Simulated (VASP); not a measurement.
# InCuO3 (R3m) in VASP: single point with PBEsol

Aim: the single point of InCuO3 with PBEsol.

Program: VASP 6.6.1. These are calculated values, not measurements. Logs are shortened: lines on timing, memory, paths and dates and some standing lists are left out, and cuts for length are marked.

**1. The cell of the first run**

Symmetry: R3m, No. 160, trigonal system. Conventional cell: a = 3.447 Å, b = 3.447 Å, c = 17.122 Å, α = 90.00°, β = 90.00°, γ = 120.00°. In (site symmetry 3m) has 7 O at 2.18 to 2.65 Å within 2.9 Å. Cu (site symmetry 3m) has 5 O at 1.86 to 1.99 Å within 2.5 Å. O (site symmetry 3m) has 1 Cu at 1.86 Å and 3 In at 2.18 Å within 2.5 Å. O (site symmetry 3m) has 1 Cu at 1.88 Å and 3 In at 2.26 Å within 2.5 Å. Within 2.6 Å of O (site symmetry 3m) lie 3 Cu at 1.99 Å.

**2. Single point, PBEsol**

The input, INCAR:

```
SYSTEM = InCuO3
PREC = Accurate ; ENCUT = 520
EDIFF = 1E-7 ; ISMEAR = 1
SIGMA = 0.1 ; LREAL = .FALSE.
LASPH = .TRUE. ; NELM = 100
ALGO = Normal ; ISIF = 2
LWAVE = .FALSE. ; LCHARG = .TRUE.
GGA = PS ; LELF = .TRUE.
LVHAR = .TRUE. ; NBANDS = 29
```

The input, KPOINTS:

```
regular mesh
0
G
  6 6 6
  0 0 0
```

The input, POSCAR:

```
InCuO3
1.0
    1.7236670000      0.9951600000      5.7071870000
   -1.7236670000      0.9951600000      5.7071870000
    0.0000000000     -1.9903190000      5.7071870000
In Cu O
1 1 3
Direct
    0.5021690000      0.5021690000      0.5021690000
    0.9969470000      0.9969470000      0.9969470000
    0.8880900000      0.8880900000      0.8880900000
    0.1065880000      0.1065880000      0.1065880000
    0.6566720000      0.6566720000      0.6566720000
```

Potentials or basis: VASP PAW PBE potentials, release 64 (In_d, Cu, O).

Run with:

```bash
$ cat potpaw_PBE.64/In_d/POTCAR potpaw_PBE.64/Cu/POTCAR potpaw_PBE.64/O/POTCAR > POTCAR
$ mpirun -np 1 vasp_std > vasp.out
```

OUTCAR:

```text
SYSTEM = InCuO3
   PREC = Accurate
   ENCUT = 520
   EDIFF = 1E-7
   ISMEAR = 1
   LREAL = .FALSE.
   LASPH = .TRUE.
   NELM = 100
   ISIF = 2
   GGA = PS

 ion  position               nearest neighbor table
   1  0.502  0.502  0.502-   3 2.18   3 2.18   3 2.18   4 2.26   4 2.26   4 2.26   5 2.65   2 3.41
                             2 3.41   2 3.41
   2  0.997  0.997  0.997-   3 1.86   4 1.88   5 1.99   5 1.99   5 1.99   1 3.41   1 3.41   1 3.41

   3  0.888  0.888  0.888-   2 1.86   1 2.18   1 2.18   1 2.18
   4  0.107  0.107  0.107-   2 1.88   1 2.26   1 2.26   1 2.26
   5  0.657  0.657  0.657-   2 1.99   2 1.99   2 1.99   1 2.65

  LATTYP: Found a trigonal (rhomboedric) cell.
 ALAT       =     6.0442828198
 COS(alpha) =     0.8373525630

  Lattice vectors:

 A1 = (   1.7236670000,   0.9951600000,   5.7071870000)
 A2 = (  -1.7236670000,   0.9951600000,   5.7071870000)
 A3 = (   0.0000000000,  -1.9903190000,   5.7071870000)

Analysis of symmetry for initial positions (statically):
=====================================================================
 Subroutine PRICEL returns:
 Original cell was already a primitive cell.

 Routine SETGRP: Setting up the symmetry group for a
 trigonal (rhombohedral) supercell.

 Subroutine GETGRP returns: Found  6 space group operations
 (whereof  6 operations were pure point group operations)
 out of a pool of 12 trial point group operations.

The static configuration has the point symmetry C_3v.

Analysis of symmetry for dynamics (positions and initial velocities):
=====================================================================
 Subroutine PRICEL returns:
 Original cell was already a primitive cell.

 Routine SETGRP: Setting up the symmetry group for a
 trigonal (rhombohedral) supercell.

 Subroutine GETGRP returns: Found  6 space group operations
 (whereof  6 operations were pure point group operations)
 out of a pool of 12 trial point group operations.

The dynamic configuration has the point symmetry C_3v.

 Subroutine INISYM returns: Found  6 space group operations
 (whereof  6 operations are pure point group operations),
 and found     1 'primitive' translations

----------------------------------------------------------------------------------------

                                     Primitive cell

  volume of cell :      58.7380

  direct lattice vectors                    reciprocal lattice vectors
     1.723667000  0.995160000  5.707187000     0.290079232  0.167477313  0.058405880
    -1.723667000  0.995160000  5.707187000    -0.290079232  0.167477313  0.058405880
     0.000000000 -1.990319000  5.707187000     0.000000000 -0.334954625  0.058405909

  length of vectors
     6.044282820  6.044282820  6.044282685     0.340008615  0.340008615  0.340008605

  position of ions in fractional coordinates (direct lattice)
     0.502169000  0.502169000  0.502169000
     0.996947000  0.996947000  0.996947000
     0.888090000  0.888090000  0.888090000
     0.106588000  0.106588000  0.106588000
     0.656672000  0.656672000  0.656672000

  ion indices of the primitive-cell ions
   primitive index   ion index
                 1           1
                 2           2
                 3           3
                 4           4
                 5           5

----------------------------------------------------------------------------------------

 KPOINTS: regular mesh

Automatic generation of k-mesh.
 Grid dimensions read from file:
 generate k-points for:    6    6    6

 Generating k-lattice:

  Cartesian coordinates                     Fractional coordinates (reciprocal lattice)
     0.048346539  0.027912885  0.009734313     0.166666667 -0.000000000  0.000000000
    -0.048346539  0.027912885  0.009734313    -0.000000000  0.166666667  0.000000000
     0.000000000 -0.055825771  0.009734318     0.000000000  0.000000000  0.166666667

  Length of vectors
     0.056668102  0.056668102  0.056668101

  Shift w.r.t. Gamma in fractional coordinates (k-lattice)
     0.000000000  0.000000000  0.000000000

 Subroutine IBZKPT returns following result:
 ===========================================

 Found     32 irreducible k-points:

 Following reciprocal coordinates:
            Coordinates               Weight
  0.000000  0.000000  0.000000      1.000000
  0.166667 -0.000000  0.000000      6.000000
  0.333333  0.000000  0.000000      6.000000
  0.500000 -0.000000  0.000000      3.000000
  0.166667  0.166667  0.000000      6.000000
  0.333333  0.166667  0.000000     12.000000
[... 16 lines left out ...]
  0.500000  0.500000  0.166667      6.000000
 -0.333333  0.500000  0.166667     12.000000
 [... further k-points ...]
   k-points           NKPTS =     32   k-points in BZ     NKDIM =     32   number of bands    NBANDS=     29
   number of dos      NEDOS =    301   number of ions     NIONS =      5
   total plane-waves  NPLWV = 110592
   dimension x,y,z NGX =    48 NGY =   48 NGZ =   48
   dimension x,y,z NGXF=    96 NGYF=   96 NGZF=   96
   ions per type =               1   1   3
   NGX,Y,Z   is equivalent  to a cutoff of  13.20, 13.20, 13.20 a.u.
   NGXF,Y,Z  is equivalent  to a cutoff of  26.40, 26.40, 26.40 a.u.
 SYSTEM =  InCuO3
   PREC   = accura    normal or accurate (medium, high low for compatibility)
   ISTART =      0    job   : 0-new  1-cont  2-samecut
   ICHARG =      2    charge: 1-file 2-atom 10-const
   ISPIN  =      1    spin polarized calculation?
   LNONCOLLINEAR =      F non collinear calculations
   LSORBIT =      F    spin-orbit coupling
   LASPH  =      T    aspherical Exc in radial PAW
   ENCUT  =  520.0 eV  38.22 Ry    6.18 a.u.  11.24 11.24 11.24*2*pi/ulx,y,z
   NELM   =    100;   NELMIN=  2; NELMDL= -5     # of ELM steps
   EDIFF  = 0.1E-06   stopping-criterion for ELM
   LREAL  =      F    real-space projection
   EDIFFG = 0.1E-05   stopping-criterion for IOM
   NSW    =      0    number of steps for IOM
   IBRION =     -1    ionic relax: 0-MD 1-quasi-New 2-CG
   NFREE  =      0    steps in history (QN), initial steepest desc. (CG)
   ISIF   =      2    stress and relaxation
   ISYM   =      2    0-nonsym 1-usesym 2-fastsym
   POTIM  = 0.5000    time-step for ionic-motion
   TEBEG  =    0.0;   TEEND  =   0.0 temperature during run
   PSTRESS=    0.0 pullay stress
   NELECT =      42.0000    total number of electrons
   NUPDOWN=      -1.0000    fix difference up-down
   EMIN   =  10.00;   EMAX   =-10.00  energy-range for DOS
   EFERMI =   0.00;   METHOD = LEGACY
   ISMEAR =     1;   SIGMA  =   0.10  broadening in eV -4-tet -1-fermi 0-gaus
   EFERMI_NEDOS =   21; number of points for ismear=-14 and -15
   IALGO  =     38    algorithm
   IMIX   =      4    mixing-type and parameters
     AMIX     =   0.40;   BMIX     =  1.00
     AMIX_MAG =   1.60;   BMIX_MAG =  1.00
  volume/ion in A,a.u.               =      11.75        79.28
  Fermi-wavevector in a.u.,A,eV,Ry     =   1.463923  2.766412 29.158227  2.143069
  Thomas-Fermi vector in A             =   2.579960
   LORBIT       =      0    0 simple, 1 ext, 2 COOP (PROOUT), +10 PAW based schemes
   GGA     = PS    functional components
   LHFCALC =     F    Hartree Fock is set to
   AEXX    =    0.0000 exact exchange contribution
   IVDW    =     0    specifies the selected vdW correction
   LEPSILON=     F    determine dielectric tensor
   LRPA    =     F    only Hartree local field effects (RPA)
 non-spin polarized calculation
 Methfessel and Paxton  Order N= 1 SIGMA  =   0.10
  energy-cutoff  :      520.00
  volume of cell :       58.74
 maximum number of plane-waves:      1598
 NGX is ok and might be reduce to    48
   NGX = 23   NGY = 23   NGZ = 23

 number of electron      41.9999999 magnetization

 Free energy of the ion-electron system (eV)
  ---------------------------------------------------
  ext. energy  EPLUGINS =         0.00000000
  ---------------------------------------------------
  free energy    TOTEN  =       -27.89116413 eV

  energy without entropy =      -27.88649995  energy(sigma->0) =      -27.88960940

 E-fermi :   5.2331     XC(G=0): -11.4432

 val. band max:        5.2172003083   @ k =   0.3333   0.1667   0.1667
 cond. band min:       5.2397882349   @ k =  -0.1667   0.1667   0.0000
 fundamental gap:      0.0225879266
 Fermi energy:         5.2330851743

 k-point     1 :       0.0000    0.0000    0.0000
  band No.  band energies     occupation
      1     -13.9113      2.00000
      2     -12.3258      2.00000
      3     -11.9253      2.00000
      4      -8.3728      2.00000
      5      -8.3728      2.00000
      6      -8.1086      2.00000
[... 21 lines left out ...]
     28      18.1229      0.00000
     29      18.1229      0.00000

 k-point     2 :       0.1667   -0.0000    0.0000
  band No.  band energies     occupation
      1     -13.7361      2.00000
      2     -12.4667      2.00000
      3     -11.8725      2.00000
      4      -8.3026      2.00000
      5      -8.1976      2.00000
      6      -8.0855      2.00000
[... 21 lines left out ...]
     28      16.7021      0.00000
     29      18.6085      0.00000

 k-point     3 :       0.3333    0.0000    0.0000
  band No.  band energies     occupation
      1     -13.3595      2.00000
      2     -12.6799      2.00000
      3     -11.8075      2.00000
      4      -8.2122      2.00000
      5      -8.2043      2.00000
      6      -8.0011      2.00000
[... 21 lines left out ...]
     28      16.8457      0.00000
     29      17.2137      0.00000

 k-point     4 :       0.5000   -0.0000    0.0000
  band No.  band energies     occupation
      1     -13.1868      2.00000
      2     -12.7149      2.00000
      3     -11.8078      2.00000
      4      -8.2481      2.00000
      5      -8.2015      2.00000
      6      -7.9566      2.00000
[... 597 lines left out ...]
     28      15.9662      0.00000
     29      17.1963      0.00000

 k-point    23 :       0.5000    0.5000    0.1667
  band No.  band energies     occupation
      1     -13.3126      2.00000
      2     -12.7219      2.00000
      3     -11.8148      2.00000
      4      -8.2121      2.00000
      5      -8.2031      2.00000
      6      -8.0183      2.00000
[... 21 lines left out ...]
     28      16.7533      0.00000
     29      16.7924      0.00000

 k-point    24 :      -0.3333    0.5000    0.1667
  band No.  band energies     occupation
      1     -13.2042      2.00000
      2     -12.6882      2.00000
      3     -11.8142      2.00000
      4      -8.1796      2.00000
      5      -8.1042      2.00000
      6      -7.9966      2.00000
[... 21 lines left out ...]
     28      16.1897      0.00000
     29      17.1580      0.00000

 [... further k-points ...]

------------------------ aborting loop because EDIFF is reached ----------------------------------------

  FORCE on cell =-STRESS in cart. coord.  units (eV):
  Direction    XX          YY          ZZ          XY          YZ          ZX
  --------------------------------------------------------------------------------------
  -------------------------------------------------------------------------------------
  Total       -2.1792233     -2.1792235     -2.4395703      0.0000000     -0.0000001      0.0000000
  in kB      -59.4419191    -59.4419263    -66.5433148      0.0000000     -0.0000039      0.0000000
  external PRESSURE =     -61.8090534 kB  Pullay stress =       0.0000000 kB

 VOLUME and BASIS-vectors are now :
 -----------------------------------------------------------------------------
  energy-cutoff  :      520.00
  volume of cell :       58.74
      direct lattice vectors                 reciprocal lattice vectors
     1.723667000  0.995160000  5.707187000     0.290079232  0.167477313  0.058405880
    -1.723667000  0.995160000  5.707187000    -0.290079232  0.167477313  0.058405880
     0.000000000 -1.990319000  5.707187000     0.000000000 -0.334954625  0.058405909

 POSITION                                       TOTAL-FORCE (eV/Angst)
 -----------------------------------------------------------------------------------
      0.00000      0.00000      8.59792         0.000000      0.000000      0.032117
      0.00000      0.00000     17.06929         0.000000      0.000000      0.070905
      0.00000      0.00000     15.20549         0.000000     -0.000000     -0.015360
      0.00000      0.00000      1.82495         0.000000     -0.000000     -0.050187
      0.00000      0.00000     11.24325         0.000000     -0.000000     -0.037474
 -----------------------------------------------------------------------------------
    total drift:                                0.000000      0.000001      0.000399

  FREE ENERGIE OF THE ION-ELECTRON SYSTEM (eV)
  ---------------------------------------------------
  free  energy   TOTEN  =       -27.8911641264 eV

  energy  without entropy=      -27.8864999511  energy(sigma->0) =      -27.88960940
```

It took 2.8 min on 1 thread of Intel Xeon 6975P-C, shared host; peak memory 0.35 GiB.

What came out:

```yaml
Free_energy: -27.8912 eV
Pressure: -6.2 GPa
Largest_force: 0.071 eV/Å
Band_gap_on_the_k_mesh: zero (band 21 reaches 5.51 eV, above the bottom of band 22 at 5.21 eV)
```

Forces on the atoms (eV/Å):
```
In   0.000  0.000  0.032
Cu   0.000  0.000  0.071
O    0.000  0.000 -0.015
O    0.000  0.000 -0.050
O    0.000  0.000 -0.037
```

Levels at points of the mesh, in eV from the Fermi level:
```tsv
k point	band 17	band 18	band 19	band 20	band 21	band 22	band 23	band 24	band 25	band 26
(0.00, 0.00, 0.00)	-1.82	-1.34	-1.34	-1.05	0.28	0.28	1.09	5.74	6.71	10.18
(0.50, 0.00, 0.00)	-2.35	-2.25	-2.12	-0.98	-0.86	0.13	4.55	6.60	7.74	9.05
(0.50, 0.50, 0.00)	-2.97	-2.48	-1.22	-1.04	-1.01	0.47	4.55	6.59	7.48	9.68
(0.50, 0.50, 0.50)	-2.19	-1.65	-1.65	-1.17	0.28	0.28	2.71	4.56	6.67	10.35
```

Caveat: the PAW data sets were made with another functional, which shifts forces and pressure a little; spin-orbit coupling is left out, which moves the levels of the heavy elements; semilocal functionals often make such compounds metallic where correlation or magnetic order opens a gap, which also shifts bond lengths. With open d or f shells a metallic result of PBEsol can be an artefact of self-interaction; +U or a hybrid may open a gap.
